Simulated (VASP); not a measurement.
**Lattice of LaSiPt, functional by functional**

Which functional gives which lattice for LaSiPt? The starting structure is a computed structure from the Materials Project. The first relaxation on each setting starts from this cell expanded by 3 % in volume.

Calculated with VASP 6.6.1; Kohn-Sham DFT with plane waves and PAW; PBEsol, LDA, PBE and PBEsol + D3(BJ).

**1. Set-up**

Symmetry: I4_1md, No. 109, tetragonal system. Conventional cell: a = 4.270 Å, b = 4.270 Å, c = 14.611 Å, α = 90.00°, β = 90.00°, γ = 90.00°. Nearest to Pt lie 3 Si at 2.45 Å and 6 La at 3.19 to 3.28 Å. La has 6 Pt at 3.19 to 3.28 Å and 6 Si at 3.24 to 3.27 Å nearest. Nearest to Si lie 3 Pt at 2.45 Å and 6 La at 3.24 to 3.27 Å. Farther neighbours are not listed.

Structure file:

```
Pt La Si
1.0
    -2.13486    2.13486    7.30564
     2.13486   -2.13486    7.30564
     2.13486    2.13486   -7.30564
Pt La Si
2 2 2
Direct
  0.41741 0.91741 0.50000
  0.66741 0.66741 0.00000
  0.82996 0.32996 0.50000
  0.07996 0.07996 0.00000
  0.24963 0.74963 0.50000
  0.49963 0.49963 0.00000
```

**2. Relaxation with PBEsol**

PBEsol restores the gradient expansion of exchange and is tuned for the cells of solids. This run starts from the cell of an earlier relaxation, which isn't shown; the restart sets up the plane waves anew.

INCAR

```
SYSTEM = LaSiPt
PREC = Accurate
ENCUT = 450
EDIFF = 1E-06
NELM = 100
ISMEAR = 1
SIGMA = 0.15
LREAL = .FALSE.
ALGO = Normal
GGA = PS
NBANDS = 31
LASPH = .TRUE.
LORBIT = 11
LWAVE = .FALSE.
LCHARG = .FALSE.
KPAR = 8
IBRION = 2
NSW = 50
ISIF = 3
EDIFFG = -0.006
```

POSCAR

```
LaSiPt
1.0
   -2.1145268327      2.1145268327      7.2383521183
    2.1145268327     -2.1145268327      7.2383521183
    2.1145268327      2.1145268327     -7.2383521183
Pt La Si
2 2 2
Direct
    0.4176782499      0.9176782499      0.5000000000
    0.6676782499      0.6676782499      0.0000000000
    0.8295346609      0.3295346609      0.5000000000
    0.0795346609      0.0795346609      0.0000000000
    0.2497860891      0.7497860891      0.5000000000
    0.4997860891      0.4997860891      0.0000000000
```

KPOINTS

```
Automatic mesh
0
Gamma
10 10 10
0 0 0
```

PAW data sets: Pt, La and Si (PBE family, release 64).

Started as:

```sh
mpirun -np 8 vasp_std
```

The program printed:

```text
[banner, memory and clock lines left out]
running    8 mpi-ranks, on    1 nodes
 distrk:  each k-point on    1 cores,    8 groups
 distr:  one band on    1 cores,    1 groups

 POSCAR found type information on POSCAR PtLaSi
 POSCAR found :  3 types and       6 ions
|                                                                             |
|           W    W    AA    RRRRR   N    N  II  N    N   GGGG   !!!           |
|           W    W   A  A   R    R  NN   N  II  NN   N  G    G  !!!           |
|           W    W  A    A  R    R  N N  N  II  N N  N  G       !!!           |
|           W WW W  AAAAAA  RRRRR   N  N N  II  N  N N  G  GGG   !            |
|           WW  WW  A    A  R   R   N   NN  II  N   NN  G    G                |
|           W    W  A    A  R    R  N    N  II  N    N   GGGG   !!!           |
|                                                                             |
|     For optimal performance we recommend to set                             |
|       NCORE = 2 up to number-of-cores-per-socket                            |
|     NCORE specifies how many cores store one orbital (NPAR=cpu/NCORE).      |
|     This setting can greatly improve the performance of VASP for DFT.       |
|     The default, NCORE=1 might be grossly inefficient on modern             |
|     multi-core architectures or massively parallel machines. Do your        |
|     Unfortunately you need to use the default for GW and RPA                |
|     calculations (for HF NCORE is supported but not extensively tested      |
|     yet).                                                                   |
|                                                                             |

|                                                                             |
|               ----> ADVICE to this user running VASP <----                  |
|                                                                             |
|     You enforced a specific xc type in the INCAR file but a different       |
|     [... a line on the potential file left out ...]
|     I HOPE YOU KNOW WHAT YOU ARE DOING!                                     |
|                                                                             |

 LDA part: xc-table for (Slater+PW92), standard interpolation
 POSCAR, INCAR and KPOINTS ok, starting setup
 FFT: planning ... GRIDC
 FFT: planning ... GRID_SOFT
 FFT: planning ... GRID
 WAVECAR not read
 entering main loop
       N       E                     dE             d eps       ncg     rms          rms(c)
DAV:   1     0.442734703925E+03    0.44273E+03   -0.17466E+04  6324   0.200E+03
DAV:   2     0.690215210743E+02   -0.37371E+03   -0.36031E+03  8084   0.348E+02
DAV:   3    -0.244152250632E+02   -0.93437E+02   -0.90090E+02 10070   0.169E+02
DAV:   4    -0.433182643372E+02   -0.18903E+02   -0.17763E+02 12248   0.678E+01
DAV:   5    -0.451612419311E+02   -0.18430E+01   -0.17478E+01 10488   0.230E+01    0.154E+01
DAV:   6    -0.436658143355E+02    0.14954E+01   -0.28346E+01 10656   0.296E+01    0.578E+00
DAV:   7    -0.430931830068E+02    0.57263E+00   -0.52821E+00 10448   0.168E+01    0.361E+00
DAV:   8    -0.430787860457E+02    0.14397E-01   -0.74391E-01 11672   0.463E+00    0.152E+00
DAV:   9    -0.430403439423E+02    0.38442E-01   -0.23148E-01 10776   0.314E+00    0.332E-01
DAV:  10    -0.430406459119E+02   -0.30197E-03   -0.14601E-02 11368   0.825E-01    0.167E-01
DAV:  11    -0.430407792873E+02   -0.13338E-03   -0.18962E-03 12298   0.282E-01    0.683E-02
DAV:  12    -0.430408624218E+02   -0.83134E-04   -0.26548E-04 12064   0.925E-02    0.289E-02
DAV:  13    -0.430408897290E+02   -0.27307E-04   -0.15647E-04 12576   0.744E-02    0.165E-02
DAV:  14    -0.430409006724E+02   -0.10943E-04   -0.10243E-04 11768   0.554E-02    0.729E-03
DAV:  15    -0.430409012495E+02   -0.57707E-06   -0.90027E-06  8660   0.188E-02
   1 F= -.43040901E+02 E0= -.43039851E+02  d E =-.430409E+02
 curvature:   0.00 expect dE= 0.000E+00 dE for cont linesearch  0.000E+00
 trial: gam= 0.00000 g(F)=  0.229E-05 g(S)=  0.764E-06 ort = 0.000E+00 (trialstep = 0.100E+01)
 search vector abs. value=  0.306E-05
 reached required accuracy - stopping structural energy minimisation
```

The job ended after 4.3 min (8 MPI ranks of AMD EPYC 7R43, shared host; peak memory 4.9 GiB; 30 min of CPU time).

The logs omit lines about the potential files and the build; timing stands in the text.

OUTCAR, selected parts (step 2):

```text
ion  position               nearest neighbor table
   1  0.418  0.918  0.500-   6 2.43   6 2.43   5 2.43   4 3.16   4 3.16   3 3.25   3 3.25   3 3.25
                             3 3.25
   2  0.668  0.668  0.000-   5 2.43   5 2.43   6 2.43   3 3.16   3 3.16   4 3.25   4 3.25   4 3.25
                             4 3.25
   3  0.830  0.330  0.500-   2 3.16   2 3.16   5 3.21   5 3.21   5 3.21   5 3.21   6 3.25   6 3.25
                             1 3.25   1 3.25   1 3.25   1 3.25
   4  0.080  0.080  0.000-   1 3.16   1 3.16   6 3.21   6 3.21   6 3.21   6 3.21   5 3.25   5 3.25
                             2 3.25   2 3.25   2 3.25   2 3.25
   5  0.250  0.750  0.500-   2 2.43   2 2.43   1 2.43   3 3.21   3 3.21   3 3.21   3 3.21   4 3.25
                             4 3.25
   6  0.500  0.500  0.000-   1 2.43   1 2.43   2 2.43   4 3.21   4 3.21   4 3.21   4 3.21   3 3.25
                             3 3.25

  LATTYP: Found a body centered tetragonal cell.
 ALAT       =     4.2290536654
 C/A-ratio  =     3.4231545357

 Subroutine GETGRP returns: Found  8 space group operations
 (whereof  4 operations were pure point group operations)

The static configuration has the point symmetry C_2v.
 The point group associated with its full space group is C_4v.

 Found    102 irreducible k-points:

   k-points           NKPTS =    102   k-points in BZ     NKDIM =    102   number of bands    NBANDS=     31

   dimension x,y,z NGX =    54 NGY =   54 NGZ =   54
   dimension x,y,z NGXF=   108 NGYF=  108 NGZF=  108

   ENCUT  =  450.0 eV  33.07 Ry    5.75 a.u.  13.55 13.55 13.55*2*pi/ulx,y,z

   NELECT =      50.0000    total number of electrons

 k-points in reciprocal lattice and weights: Automatic mesh
   0.00000000  0.00000000  0.00000000       0.001
   0.10000000  0.00000000  0.00000000       0.008
   0.20000000  0.00000000  0.00000000       0.008
   0.30000000  0.00000000  0.00000000       0.008
   0.40000000 -0.00000000  0.00000000       0.008
   0.50000000  0.00000000  0.00000000       0.004
   0.10000000  0.10000000  0.00000000       0.008
   0.20000000  0.10000000  0.00000000       0.016
   0.30000000  0.10000000  0.00000000       0.016
[...]
-0.40000000 -0.40000000  0.40000000       0.002
   0.50000000  0.50000000  0.50000000       0.001

 average (electrostatic) potential at core
       1 -65.0615       2 -65.0615       3 -94.6106       4 -94.6106       5 -79.6850
       6 -79.6850

 E-fermi :   8.9819

 k-point     1 :       0.0000    0.0000    0.0000
  band No.  band energies     occupation
    ...
     19       5.4399      2.00000
     20       5.6487      2.00000
     21       6.0600      2.00000
     22       8.5463      2.00032
     23       8.5463      2.00032
     24       9.1580     -0.07005
     25       9.3416     -0.00361
     26       9.3416     -0.00361
     27       9.5622     -0.00000
     28       9.6660     -0.00000
    ...

 k-point     2 :       0.1000    0.0000    0.0000
  band No.  band energies     occupation
    ...
     20       5.6222      2.00000
     21       6.0408      2.00000
     22       8.1226      2.00000
     23       8.5504      2.00037
     24       8.9620      1.22301
     25       9.2665     -0.02197
     26       9.5072     -0.00001
     27       9.6612     -0.00000
     28       9.8225     -0.00000
     29      11.1700     -0.00000
    ...

 k-point     3 :       0.2000    0.0000    0.0000
  band No.  band energies     occupation
    ...
     20       5.7284      2.00000
     21       6.0800      2.00000
     22       7.4324      2.00000
     23       8.5157      2.00010
     24       8.5348      2.00021
     25       9.1652     -0.07091
     26       9.4393     -0.00014
     27       9.9568     -0.00000
     28      10.1422     -0.00000
     29      11.0180     -0.00000
    ...

  Total        0.0050800      0.0050800     -0.0065879      0.0000000      0.0000000      0.0000000
  in kB        0.0628709      0.0628709     -0.0815329      0.0000000      0.0000000      0.0000000
  external PRESSURE =       0.0147363 kB  Pullay stress =       0.0000000 kB

  energy-cutoff  :      450.00
  volume of cell :      129.46
      direct lattice vectors                 reciprocal lattice vectors
    -2.114526833  2.114526833  7.238352118     0.000000000  0.236459520  0.069076496
     2.114526833 -2.114526833  7.238352118     0.236459520  0.000000000  0.069076496
     2.114526833  2.114526833 -7.238352118     0.236459520  0.236459520  0.000000000

 POSITION                                       TOTAL-FORCE (eV/Angst)
 -----------------------------------------------------------------------------------
      2.11453      0.00000      6.04660         0.000000      0.000000      0.003678
      0.00000      0.00000      9.66578        -0.000000     -0.000000      0.003678
      0.00000      2.11453      4.77058        -0.000000     -0.000000     -0.003157
      0.00000      0.00000      1.15140         0.000000      0.000000     -0.003157
      2.11453      0.00000      3.61608        -0.000000     -0.000000     -0.000521
      0.00000      0.00000      7.23526        -0.000000     -0.000000     -0.000521
 -----------------------------------------------------------------------------------
    total drift:                                0.000001      0.000001     -0.000446

  FREE ENERGIE OF THE ION-ELECTRON SYSTEM (eV)
  ---------------------------------------------------
  free  energy   TOTEN  =       -43.0409012495 eV

  energy  without entropy=      -43.0377504221  energy(sigma->0) =      -43.03985097

 reached required accuracy - stopping structural energy minimisation

 total charge
# of ion       s       p       d       f       tot
--------------------------------------------------
    1        0.791   0.606   8.116   0.000   9.514
    2        0.791   0.606   8.116   0.000   9.514
    3        2.044   5.636   0.709   0.144   8.532
    4        2.044   5.636   0.709   0.144   8.532
    5        0.764   0.885   0.000   0.000   1.649
    6        0.764   0.885   0.000   0.000   1.649
--------------------------------------------------
tot          7.198  14.254  17.650   0.288  39.389

[... 3 further parts left out ...]
```

CONTCAR:

```
LaSiPt
   1.00000000000000
    -2.1145268327000002    2.1145268327000002    7.2383521182999999
     2.1145268327000002   -2.1145268327000002    7.2383521182999999
     2.1145268327000002    2.1145268327000002   -7.2383521182999999
  Pt              La              Si
     2     2     2
Direct
     0.4176782498999998    0.9176782498999998    0.5000000000000000
     0.6676782498999998    0.6676782498999998    0.0000000000000000
     0.8295346609000021    0.3295346609000021    0.5000000000000000
     0.0795346609000021    0.0795346609000021    0.0000000000000000
     0.2497860890999988    0.7497860890999988    0.5000000000000000
     0.4997860890999988    0.4997860890999988    0.0000000000000000
```

The PAW data sets were made with PBE, which is usual practice but a small mismatch for other functionals. The run keeps the 8 symmetry operations of its start, so it cannot find a distortion of lower symmetry.

With PBEsol the relaxed cell holds 21.576 Å³ an atom, -2.80 % against the starting cell, with a = 4.229 Å and c = 14.477 Å.

**3. Relaxation with LDA**

LDA, the lowest rung, knows the local density alone. This run starts from the cell of an earlier relaxation, which isn't shown; the restart sets up the plane waves anew.

Edit INCAR of step 2 so:

```diff
@@ -9,3 +9,3 @@
 ALGO = Normal
-GGA = PS
+GGA = CA
 NBANDS = 31
```

POSCAR

```
LaSiPt
1.0
   -2.1015095655      2.1015095655      7.1940075629
    2.1015095655     -2.1015095655      7.1940075629
    2.1015095655      2.1015095655     -7.1940075629
Pt La Si
2 2 2
Direct
    0.4176651417      0.9176651417      0.5000000000
    0.6676651417      0.6676651417      0.0000000000
    0.8295258795      0.3295258795      0.5000000000
    0.0795258795      0.0795258795      0.0000000000
    0.2498079788      0.7498079788      0.5000000000
    0.4998079788      0.4998079788      0.0000000000
```

KPOINTS is that of step 2.

The projector-augmented-wave data sets are Pt, La and Si (LDA family, release 64).

Started as:

```sh
mpirun -np 8 vasp_std
```

The program printed:

```text
[banner, memory and clock lines left out]
running    8 mpi-ranks, on    1 nodes
[...]
[... a notice as in an earlier step ...]

 LDA part: xc-table for (Slater(with rela. corr.)+CA(PZ))
 , standard interpolation
 POSCAR, INCAR and KPOINTS ok, starting setup
[...]
entering main loop
       N       E                     dE             d eps       ncg     rms          rms(c)
DAV:   1     0.435442818319E+03    0.43544E+03   -0.17555E+04  6356   0.203E+03
DAV:   2     0.658719494744E+02   -0.36957E+03   -0.35549E+03  8036   0.346E+02
DAV:   3    -0.256595754296E+02   -0.91532E+02   -0.88655E+02  9983   0.169E+02
DAV:   4    -0.450553377705E+02   -0.19396E+02   -0.18287E+02 12216   0.663E+01
[...]
DAV:  12    -0.449839563508E+02   -0.13304E-04   -0.12869E-04 12240   0.692E-02    0.178E-02
DAV:  13    -0.449839531535E+02    0.31973E-05   -0.48362E-05 10726   0.508E-02    0.630E-03
DAV:  14    -0.449839525631E+02    0.59041E-06   -0.25923E-06  5816   0.149E-02
   1 F= -.44983953E+02 E0= -.44982762E+02  d E =-.449840E+02
[...]
reached required accuracy - stopping structural energy minimisation
```

Wall time 4.2 min (8 MPI ranks); peak memory 4.4 GiB.

From OUTCAR (step 3):

```text
  Total        0.0315715      0.0315715      0.0114127      0.0000000      0.0000000      0.0000000
  in kB        0.3980272      0.3980272      0.1438818      0.0000000      0.0000000      0.0000000
  external PRESSURE =       0.3133121 kB  Pullay stress =       0.0000000 kB

 POSITION                                       TOTAL-FORCE (eV/Angst)
 -----------------------------------------------------------------------------------
      2.10151      0.00000      6.00937         0.000000     -0.000000      0.005522
      0.00000      0.00000      9.60638        -0.000000      0.000000      0.005522
      0.00000      2.10151      4.74122         0.000000      0.000000     -0.003428
      0.00000      0.00000      1.14422        -0.000000     -0.000000     -0.003428
      2.10151      0.00000      3.59424        -0.000000     -0.000000     -0.002094
      0.00000      0.00000      7.19124        -0.000000     -0.000000     -0.002094
 -----------------------------------------------------------------------------------
    total drift:                                0.000001      0.000001     -0.001160

  FREE ENERGIE OF THE ION-ELECTRON SYSTEM (eV)
  ---------------------------------------------------
  free  energy   TOTEN  =       -44.9839525631 eV

  energy  without entropy=      -44.9803806276  energy(sigma->0) =      -44.98276192

[... 2 parts as in an earlier step ...]

[... 2 further parts left out ...]
[key lines of the parts left out:]
E-fermi :   9.1901
```

With LDA the relaxed cell holds 21.181 Å³ an atom, -4.58 % against the starting cell, with a = 4.203 Å and c = 14.388 Å. That is -1.83 % from PBEsol.

**4. Relaxation with PBE**

PBE, the usual starting point, adds the gradient of the density. This run starts from the cell of an earlier relaxation, which isn't shown and was stopped at its time limit.

Edit INCAR of step 3 so:

```diff
@@ -9,3 +9,3 @@
 ALGO = Normal
-GGA = CA
+GGA = PE
 NBANDS = 31
```

POSCAR

```
LaSiPt
1.0
   -2.1392133891      2.1392133891      7.3221432077
    2.1392133891     -2.1392133891      7.3221432077
    2.1392133891      2.1392133891     -7.3221432077
Pt La Si
2 2 2
Direct
    0.4175889961      0.9175889961      0.5000000000
    0.6675889961      0.6675889961      0.0000000000
    0.8295971228      0.3295971228      0.5000000000
    0.0795971228      0.0795971228      0.0000000000
    0.2498128811      0.7498128811      0.5000000000
    0.4998128811      0.4998128811      0.0000000000
```

KPOINTS is that of step 3.

PAW data sets: Pt, La and Si (PBE family, release 64).

Started as:

```sh
mpirun -np 8 vasp_std
```

The program printed:

```text
[banner, memory and clock lines left out]
running    8 mpi-ranks, on    1 nodes
[...]
[... a notice as in an earlier step ...]

 LDA part: xc-table for (Slater+PW92), standard interpolation
 POSCAR, INCAR and KPOINTS ok, starting setup
[...]
entering main loop
       N       E                     dE             d eps       ncg     rms          rms(c)
DAV:   1     0.443934638808E+03    0.44393E+03   -0.17479E+04  6332   0.197E+03
DAV:   2     0.720484409148E+02   -0.37189E+03   -0.35921E+03  8044   0.344E+02
DAV:   3    -0.192991125100E+02   -0.91348E+02   -0.88581E+02  9950   0.168E+02
DAV:   4    -0.394900597714E+02   -0.20191E+02   -0.19024E+02 12240   0.664E+01
[...]
DAV:  12    -0.397481465478E+02   -0.74783E-05   -0.97745E-05 11656   0.642E-02    0.154E-02
DAV:  13    -0.397481474809E+02   -0.93318E-06   -0.22772E-05  9553   0.343E-02    0.552E-03
DAV:  14    -0.397481470144E+02    0.46654E-06   -0.14999E-06  5384   0.155E-02
   1 F= -.39748147E+02 E0= -.39747314E+02  d E =-.397481E+02
[...]
N       E                     dE             d eps       ncg     rms          rms(c)
DAV:   1    -0.397481510092E+02   -0.35282E-05   -0.26766E-03  9370   0.335E-01    0.235E-02
DAV:   2    -0.397481566131E+02   -0.56039E-05   -0.22189E-04 10672   0.118E-01    0.100E-02
DAV:   3    -0.397481549375E+02    0.16756E-05   -0.12812E-05  8600   0.319E-02    0.531E-03
DAV:   4    -0.397481541551E+02    0.78239E-06   -0.40087E-06  6816   0.166E-02
   2 F= -.39748154E+02 E0= -.39747322E+02  d E =-.714068E-05
 trial-energy change:   -0.000007  1 .order   -0.000008   -0.000018    0.000002
 step:   0.9040(harm=  0.9040)  dis= 0.00039  next Energy=   -39.748155 (dE=-0.818E-05)
 reached required accuracy - stopping structural energy minimisation
```

Wall time 5.1 min (8 MPI ranks); peak memory 5.4 GiB; 33 min of CPU time.

[end of part 1 of 2]

[Lines on the potential files, build, host, timing and source positions are cut from VASP's logs without a mark.]

[Logs are printed without paths, hosts, clocks, repeated set-up lines and the standing remarks that a program may print on its own settings, such as how far it seeks lower states.]

[Hosts, paths, dates, database ids (printed as entryN), source tags and the programs' standing remarks are cut or masked in the printed files.]
